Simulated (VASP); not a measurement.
# Li3YSb2 (P-3m1) in VASP: notebook

One crystal, Li3YSb2, is run at these levels: LDA, PBEsol, BLYP; tasks: single point.

Everything below comes from runs of VASP 6.6.1. Logs are shortened: lines on timing, memory, paths and dates and some standing lists are left out, and cuts for length are marked.

## (1) Starting point

It takes space group P-3m1 (No. 164, trigonal). Conventional cell: a = 4.531 Å, b = 4.531 Å, c = 7.187 Å, α = 90.00°, β = 90.00°, γ = 120.00°. Li (site symmetry 3m) is surrounded by 4 Sb at 2.71 to 2.89 Å and 3 Li at 2.83 Å. Li (site symmetry -3m) is surrounded by 6 Li at 2.83 Å and 6 Sb at 3.18 Å. Y (site symmetry -3m) has 6 Sb at 3.17 Å and 8 Li at 3.59 to 3.62 Å as nearest neighbours. Sb (site symmetry 3m) has 4 Li at 2.71 to 2.89 Å as nearest neighbours.

The cell comes from a database or a generator and needn't be the stable form of this composition.

## (2) Single point, LDA

INCAR

```
PREC = Accurate
ENCUT = 520
EDIFF = 1E-6
ISMEAR = 0
SIGMA = 0.05
LREAL = False
LASPH = True
NELM = 60
ALGO = Normal
ISIF = 2
LWAVE = False
LCHARG = True
GGA = CA
LELF = True
LVHAR = True
NBANDS = 24
```

KPOINTS

```
regular mesh
0
Gamma
  7 7 4
```

POSCAR

```
Li3YSb2
1.0
    4.5314840000      0.0000000000      0.0000000000
   -2.2657420000      3.9243802608      0.0000000000
    0.0000000000      0.0000000000      7.1873890000
Li Y Sb
3 1 2
Direct
    0.3333330000      0.6666670000      0.6510110000
    0.6666670000      0.3333330000      0.3489890000
    0.0000000000      0.0000000000      0.5000000000
    0.0000000000      0.0000000000      0.0000000000
    0.3333330000      0.6666670000      0.2492530000
    0.6666670000      0.3333330000      0.7507470000
```

Potentials or basis: VASP PAW LDA potentials, release 64 (Li_sv, Y_sv, Sb).

Launch:

```bash
cat potpaw_LDA.64/Li_sv/POTCAR potpaw_LDA.64/Y_sv/POTCAR potpaw_LDA.64/Sb/POTCAR > POTCAR
mpirun -np 1 vasp_std > vasp.out
```

OUTCAR:

```text
PREC = Accurate
   ENCUT = 520
   EDIFF = 1E-6
   ISMEAR = 0
   LREAL = False
   LASPH = True
   NELM = 60
   ISIF = 2
   GGA = CA

 ion  position               nearest neighbor table
   1  0.333  0.667  0.651-   6 2.71   6 2.71   6 2.71   5 2.89
   2  0.667  0.333  0.349-   5 2.71   5 2.71   5 2.71   6 2.89
   3  0.000  0.000  0.500-   5 3.18   6 3.18   5 3.18   6 3.18   6 3.18   5 3.18
   4  0.000  0.000  0.000-   5 3.17   6 3.17   5 3.17   6 3.17   6 3.17   5 3.17
   5  0.333  0.667  0.249-   2 2.71   2 2.71   2 2.71   1 2.89   4 3.17   4 3.17   4 3.17   3 3.18
                             3 3.18   3 3.18
   6  0.667  0.333  0.751-   1 2.71   1 2.71   1 2.71   2 2.89   4 3.17   4 3.17   4 3.17   3 3.18
                             3 3.18   3 3.18

  LATTYP: Found a hexagonal cell.
 ALAT       =     4.5314840000
 C/A-ratio  =     1.5861004916

  Lattice vectors:

 A1 = (   4.5314840000,   0.0000000000,   0.0000000000)
 A2 = (  -2.2657420000,   3.9243802608,   0.0000000000)
 A3 = (   0.0000000000,   0.0000000000,   7.1873890000)

Analysis of symmetry for initial positions (statically):
=====================================================================
 Subroutine PRICEL returns:
 Original cell was already a primitive cell.

 Routine SETGRP: Setting up the symmetry group for a
 hexagonal supercell.

 Subroutine GETGRP returns: Found 12 space group operations
 (whereof 12 operations were pure point group operations)
 out of a pool of 24 trial point group operations.

The static configuration has the point symmetry D_3d.

Analysis of symmetry for dynamics (positions and initial velocities):
=====================================================================
 Subroutine PRICEL returns:
 Original cell was already a primitive cell.

 Routine SETGRP: Setting up the symmetry group for a
 hexagonal supercell.

 Subroutine GETGRP returns: Found 12 space group operations
 (whereof 12 operations were pure point group operations)
 out of a pool of 24 trial point group operations.

The dynamic configuration has the point symmetry D_3d.

 Subroutine INISYM returns: Found 12 space group operations
 (whereof 12 operations are pure point group operations),
 and found     1 'primitive' translations

----------------------------------------------------------------------------------------

                                     Primitive cell

  volume of cell :     127.8153

  direct lattice vectors                    reciprocal lattice vectors
     4.531484000  0.000000000  0.000000000     0.220678259  0.127408652  0.000000000
    -2.265742000  3.924380261  0.000000000     0.000000000  0.254817305  0.000000000
     0.000000000  0.000000000  7.187389000     0.000000000  0.000000000  0.139132583

  length of vectors
     4.531484000  4.531484000  7.187389000     0.254817305  0.254817305  0.139132583

  position of ions in fractional coordinates (direct lattice)
     0.333333000  0.666667000  0.651011000
     0.666667000  0.333333000  0.348989000
     0.000000000  0.000000000  0.500000000
     0.000000000  0.000000000  0.000000000
     0.333333000  0.666667000  0.249253000
     0.666667000  0.333333000  0.750747000

  ion indices of the primitive-cell ions
   primitive index   ion index
                 1           1
                 2           2
                 3           3
                 4           4
                 5           5
                 6           6

----------------------------------------------------------------------------------------

 KPOINTS: regular mesh

Automatic generation of k-mesh.
 Grid dimensions read from file:
 generate k-points for:    7    7    4

 Generating k-lattice:

  Cartesian coordinates                     Fractional coordinates (reciprocal lattice)
     0.031525466  0.018201236  0.000000000     0.142857143 -0.000000000  0.000000000
     0.000000000  0.036402472  0.000000000     0.000000000  0.142857143  0.000000000
     0.000000000  0.000000000  0.034783146     0.000000000  0.000000000  0.250000000

  Length of vectors
     0.036402472  0.036402472  0.034783146

  Shift w.r.t. Gamma in fractional coordinates (k-lattice)
     0.000000000  0.000000000  0.000000000

 Subroutine IBZKPT returns following result:
 ===========================================

 Found     28 irreducible k-points:

 Following reciprocal coordinates:
            Coordinates               Weight
  0.000000  0.000000  0.000000      1.000000
  0.142857 -0.000000  0.000000      6.000000
  0.285714  0.000000  0.000000      6.000000
  0.428571 -0.000000  0.000000      6.000000
  0.142857  0.142857  0.000000      6.000000
  0.285714  0.142857  0.000000     12.000000
[... 16 lines left out ...]
  0.285714  0.000000  0.500000      6.000000
  0.428571 -0.000000  0.500000      6.000000
 [... further k-points ...]
   k-points           NKPTS =     28   k-points in BZ     NKDIM =     28   number of bands    NBANDS=     24
   number of dos      NEDOS =    301   number of ions     NIONS =      6
   total plane-waves  NPLWV =  69984
   dimension x,y,z NGX =    36 NGY =   36 NGZ =   54
   dimension x,y,z NGXF=    72 NGYF=   72 NGZF=  108
   ions per type =               3   1   2
   NGX,Y,Z   is equivalent  to a cutoff of  13.21, 13.21, 12.49 a.u.
   NGXF,Y,Z  is equivalent  to a cutoff of  26.41, 26.41, 24.98 a.u.
 SYSTEM =  unknown system
   PREC   = accura    normal or accurate (medium, high low for compatibility)
   ISTART =      0    job   : 0-new  1-cont  2-samecut
   ICHARG =      2    charge: 1-file 2-atom 10-const
   ISPIN  =      1    spin polarized calculation?
   LNONCOLLINEAR =      F non collinear calculations
   LSORBIT =      F    spin-orbit coupling
   LASPH  =      T    aspherical Exc in radial PAW
   ENCUT  =  520.0 eV  38.22 Ry    6.18 a.u.   8.43  8.43 13.36*2*pi/ulx,y,z
   NELM   =     60;   NELMIN=  2; NELMDL= -5     # of ELM steps
   EDIFF  = 0.1E-05   stopping-criterion for ELM
   LREAL  =      F    real-space projection
   EDIFFG = 0.1E-04   stopping-criterion for IOM
   NSW    =      0    number of steps for IOM
   IBRION =     -1    ionic relax: 0-MD 1-quasi-New 2-CG
   NFREE  =      0    steps in history (QN), initial steepest desc. (CG)
   ISIF   =      2    stress and relaxation
   ISYM   =      2    0-nonsym 1-usesym 2-fastsym
   POTIM  = 0.5000    time-step for ionic-motion
   TEBEG  =    0.0;   TEEND  =   0.0 temperature during run
   PSTRESS=    0.0 pullay stress
   NELECT =      30.0000    total number of electrons
   NUPDOWN=      -1.0000    fix difference up-down
   EMIN   =  10.00;   EMAX   =-10.00  energy-range for DOS
   EFERMI =   0.00;   METHOD = LEGACY
   ISMEAR =     0;   SIGMA  =   0.05  broadening in eV -4-tet -1-fermi 0-gaus
   EFERMI_NEDOS =   21; number of points for ismear=-14 and -15
   IALGO  =     38    algorithm
   IMIX   =      4    mixing-type and parameters
     AMIX     =   0.40;   BMIX     =  1.00
     AMIX_MAG =   1.60;   BMIX_MAG =  1.00
  volume/ion in A,a.u.               =      21.30       143.76
  Fermi-wavevector in a.u.,A,eV,Ry     =   1.009844  1.908329 13.875020  1.019785
  Thomas-Fermi vector in A             =   2.142797
   LORBIT       =      0    0 simple, 1 ext, 2 COOP (PROOUT), +10 PAW based schemes
   GGA     = CA    functional components
   LHFCALC =     F    Hartree Fock is set to
   AEXX    =    0.0000 exact exchange contribution
   IVDW    =     0    specifies the selected vdW correction
   LEPSILON=     F    determine dielectric tensor
   LRPA    =     F    only Hartree local field effects (RPA)
 non-spin polarized calculation
 Gauss-broadening in eV      SIGMA  =   0.05
  energy-cutoff  :      520.00
  volume of cell :      127.82
 maximum number of plane-waves:      3470
 NGX is ok and might be reduce to    36
   NGX = 17   NGY = 17   NGZ = 27

 number of electron      29.9999998 magnetization

 Free energy of the ion-electron system (eV)
  ---------------------------------------------------
  ext. energy  EPLUGINS =         0.00000000
  ---------------------------------------------------
  free energy    TOTEN  =       -28.02835526 eV

  energy without entropy =      -28.02779043  energy(sigma->0) =      -28.02807284

 E-fermi :   4.8594     XC(G=0):  -9.3823

 val. band max:        4.7610838150   @ k =   0.1429  -0.0000   0.0000
 cond. band min:       4.8932008161   @ k =   0.4286  -0.0000   0.5000
 fundamental gap:      0.1321170011
 Fermi energy:         4.8593824511

 k-point     1 :       0.0000    0.0000    0.0000
  band No.  band energies     occupation
      1     -41.1516      2.00000
      2     -40.4610      2.00000
      3     -40.4578      2.00000
      4     -38.3184      2.00000
      5     -18.4341      2.00000
      6     -18.3942      2.00000
[... 16 lines left out ...]
     23       7.7091      0.00000
     24       7.7091      0.00000

 k-point     2 :       0.1429   -0.0000    0.0000
  band No.  band energies     occupation
      1     -41.1515      2.00000
      2     -40.4609      2.00000
      3     -40.4579      2.00000
      4     -38.3180      2.00000
      5     -18.4319      2.00000
      6     -18.4038      2.00000
[... 16 lines left out ...]
     23       8.6889      0.00000
     24       8.9408      0.00000

 k-point     3 :       0.2857    0.0000    0.0000
  band No.  band energies     occupation
      1     -41.1513      2.00000
      2     -40.4605      2.00000
      3     -40.4583      2.00000
      4     -38.3171      2.00000
      5     -18.4278      2.00000
      6     -18.4245      2.00000
[... 16 lines left out ...]
     23       9.2755      0.00000
     24       9.6937      0.00000
[... 514 lines left out ...]
 k-point    23 :       0.2857    0.0000    0.5000
  band No.  band energies     occupation
      1     -41.1513      2.00000
      2     -40.4605      2.00000
      3     -40.4583      2.00000
      4     -38.3171      2.00000
      5     -18.4277      2.00000
      6     -18.4244      2.00000
[... 16 lines left out ...]
     23       9.6264      0.00000
     24       9.8673      0.00000

 k-point    24 :       0.4286   -0.0000    0.5000
  band No.  band energies     occupation
      1     -41.1511      2.00000
      2     -40.4600      2.00000
      3     -40.4586      2.00000
      4     -38.3164      2.00000
      5     -18.4429      2.00000
      6     -18.4224      2.00000
[... 16 lines left out ...]
     23       9.4947      0.00000
     24      10.8094      0.00000

 [... further k-points ...]
[... 5 lines left out ...]
  --------------------------------------------------------------------------------------
  -------------------------------------------------------------------------------------
  Total       -2.4724026     -2.4724026     -2.7499068     -0.0000000      0.0000000      0.0000000
  in kB      -30.9918206    -30.9918206    -34.4703642     -0.0000000      0.0000000      0.0000000
  external PRESSURE =     -32.1513352 kB  Pullay stress =       0.0000000 kB

 VOLUME and BASIS-vectors are now :
 -----------------------------------------------------------------------------
  energy-cutoff  :      520.00
  volume of cell :      127.82
      direct lattice vectors                 reciprocal lattice vectors
     4.531484000  0.000000000  0.000000000     0.220678259  0.127408652  0.000000000
    -2.265742000  3.924380261  0.000000000     0.000000000  0.254817305  0.000000000
     0.000000000  0.000000000  7.187389000     0.000000000  0.000000000  0.139132583

 POSITION                                       TOTAL-FORCE (eV/Angst)
 -----------------------------------------------------------------------------------
     -0.00000      2.61625      4.67907         0.000000      0.000000     -0.003399
      2.26574      1.30813      2.50832        -0.000000      0.000000      0.003399
      0.00000      0.00000      3.59369        -0.000000      0.000000      0.000000
      0.00000      0.00000      0.00000        -0.000000      0.000000      0.000000
     -0.00000      2.61625      1.79148         0.000000     -0.000000     -0.122014
      2.26574      1.30813      5.39591        -0.000000      0.000000      0.122014
 -----------------------------------------------------------------------------------
    total drift:                                0.000000     -0.000000      0.000000

  FREE ENERGIE OF THE ION-ELECTRON SYSTEM (eV)
  ---------------------------------------------------
  free  energy   TOTEN  =       -28.0283552603 eV

  energy  without entropy=      -28.0277904251  energy(sigma->0) =      -28.02807284
```

Wall time 45 s (1 thread of Intel Xeon 6975P-C (Granite Rapids), shared host); peak memory 0.26 GiB.

What came out:

| Quantity | Value |
| --- | --- |
| Free energy | -28.0284 eV |
| Largest force | 0.122 eV/Å |
| Band gap on the k mesh | none (metal or under the smearing width) |

Forces in eV/Å, atoms in the order of the input:
```
Li   0.000  0.000 -0.003
Li   0.000  0.000  0.003
Li   0.000  0.000  0.000
Y    0.000  0.000  0.000
Sb   0.000  0.000 -0.122
Sb   0.000  0.000  0.122
```

Caveat: the cutoff is under 1.25 times the usual one of these potentials, so pressure, stress and relaxed cells hold a basis-set (Pulay) error. Spin-orbit coupling is left out, which matters for the levels of Sb.

## (3) Single point, PBEsol

INCAR

```
SYSTEM = Li3YSb2
ALGO = Normal
EDIFF = 1E-7
ENCUT = 520
GGA = PS
ISIF = 2
ISMEAR = 0
LASPH = .True.
LCHARG = .False.
LREAL = .False.
LWAVE = .False.
NBANDS = 24
NELM = 100
PREC = Accurate
SIGMA = 0.05
```

KPOINTS

```
k-points
0
Gamma
  7 7 4
  0 0 0
```

POSCAR is that of step 2.

Potentials or basis: VASP PAW PBE potentials, release 64 (Li_sv, Y_sv, Sb).

Launch:

```bash
cat potpaw_PBE.64/Li_sv/POTCAR potpaw_PBE.64/Y_sv/POTCAR potpaw_PBE.64/Sb/POTCAR > POTCAR
mpirun -np 1 vasp_std > vasp.out
```

Run time: 51 s. Hardware: 1 thread of Intel Xeon 6975P-C (Granite Rapids), shared host; peak memory 0.3 GiB.

The run converged. Its results:

```
Free energy            : -26.9396 eV
Largest force          : 0.117 eV/Å
Band gap on the k mesh : none (metal or under the smearing width)
```

Forces on the atoms (eV/Å):
```
Li   0.000  0.000 -0.004
Li   0.000  0.000  0.004
Li   0.000  0.000  0.000
Y    0.000  0.000  0.000
Sb   0.000  0.000 -0.117
Sb   0.000  0.000  0.117
```

Levels at points of the mesh, in eV from the Fermi level:
| k point | band 11 | band 12 | band 13 | band 14 | band 15 | band 16 | band 17 | band 18 | band 19 | band 20 |
| --- | --- | --- | --- | --- | --- | --- | --- | --- | --- | --- |
| (0.00, 0.00, 0.00) | -1.78 | -1.78 | -0.13 | -0.13 | 0.25 | 1.01 | 1.15 | 1.15 | 2.46 | 2.46 |
| (0.00, 0.00, 0.50) | -2.49 | -1.59 | -1.59 | -0.58 | -0.58 | 0.93 | 0.93 | 1.19 | 2.62 | 3.51 |

Caveat: the cutoff is under 1.25 times the usual one of these potentials, so pressure, stress and relaxed cells hold a basis-set (Pulay) error; the PAW data sets were made with another functional, which shifts forces and pressure a little. The run has no spin-orbit coupling, so splittings on Sb are missing.

## (4) Single point, BLYP

INCAR

```
PREC = Accurate ; ENCUT = 520
EDIFF = 1E-6 ; ISMEAR = 0
SIGMA = 0.05 ; LREAL = False
LASPH = True ; NELM = 80
ALGO = Normal ; ISIF = 2
LWAVE = False ; LCHARG = True
GGA = B5 ; ALDAX = 1.0
AGGAX = 1.0 ; AGGAC = 1.0
ALDAC = 0.0 ; LELF = True
LVHAR = True ; NBANDS = 24
```

KPOINTS

```
regular mesh
0
Gamma
  7 7 4
```

POSCAR is that of step 3.

Launch:

```bash
cat potpaw_PBE.64/Li_sv/POTCAR potpaw_PBE.64/Y_sv/POTCAR potpaw_PBE.64/Sb/POTCAR > POTCAR
mpirun -np 1 vasp_std > vasp.out
```

Wall time 64 s (1 thread of Intel Xeon 6975P-C (Granite Rapids), shared host); peak memory 0.3 GiB.

Results (log left out):

```
Free energy            : -22.3243 eV
Largest force          : 0.086 eV/Å
Band gap on the k mesh : none (metal or under the smearing width)
```

Forces in eV/Å, atoms in the order of the input:
```
Li   0.000  0.000 -0.049
Li   0.000  0.000  0.049
Li   0.000  0.000  0.000
Y    0.000  0.000  0.000
Sb   0.000  0.000  0.086
Sb   0.000  0.000 -0.086
```

Levels at points of the mesh, in eV from the Fermi level:
```csv
k point,band 13,band 14,band 15,band 16,band 17,band 18
"(0.00, 0.00, 0.00)",-0.30,-0.30,0.08,0.95,1.03,1.03
"(0.00, 0.00, 0.50)",-1.74,-0.73,-0.73,0.84,0.84,1.16
```

Caveat: the cutoff is under 1.25 times the usual one of these potentials, so pressure, stress and relaxed cells hold a basis-set (Pulay) error; the PAW data sets were made with another functional, which shifts forces and pressure a little. Spin-orbit coupling is left out, which matters for the levels of Sb.

## (5) Summary

| level | potentials or basis | gap on the mesh (eV) | largest force (eV/Å) |
| --- | --- | --- | --- |
| LDA | VASP PAW LDA potentials, release 64 (Li_sv, Y_sv, Sb) | none | 0.12 |
| PBEsol | VASP PAW PBE potentials, release 64 (Li_sv, Y_sv, Sb) | none | 0.12 |
| BLYP | VASP PAW PBE potentials, release 64 (Li_sv, Y_sv, Sb) | none | 0.09 |

Alike in all rows: task single point; no spin polarisation; cell as given; k mesh 7 × 7 × 4; cutoff (eV) 520; smearing gaussian 0.05 eV.

Caveats: the cutoff is under 1.25 times the usual one of these potentials, so pressure, stress and relaxed cells hold a basis-set (Pulay) error; the PAW data sets were made with another functional, which shifts forces and pressure a little (some runs).

Total energies depend on the potentials used, so only differences within one code and one set of settings carry meaning.
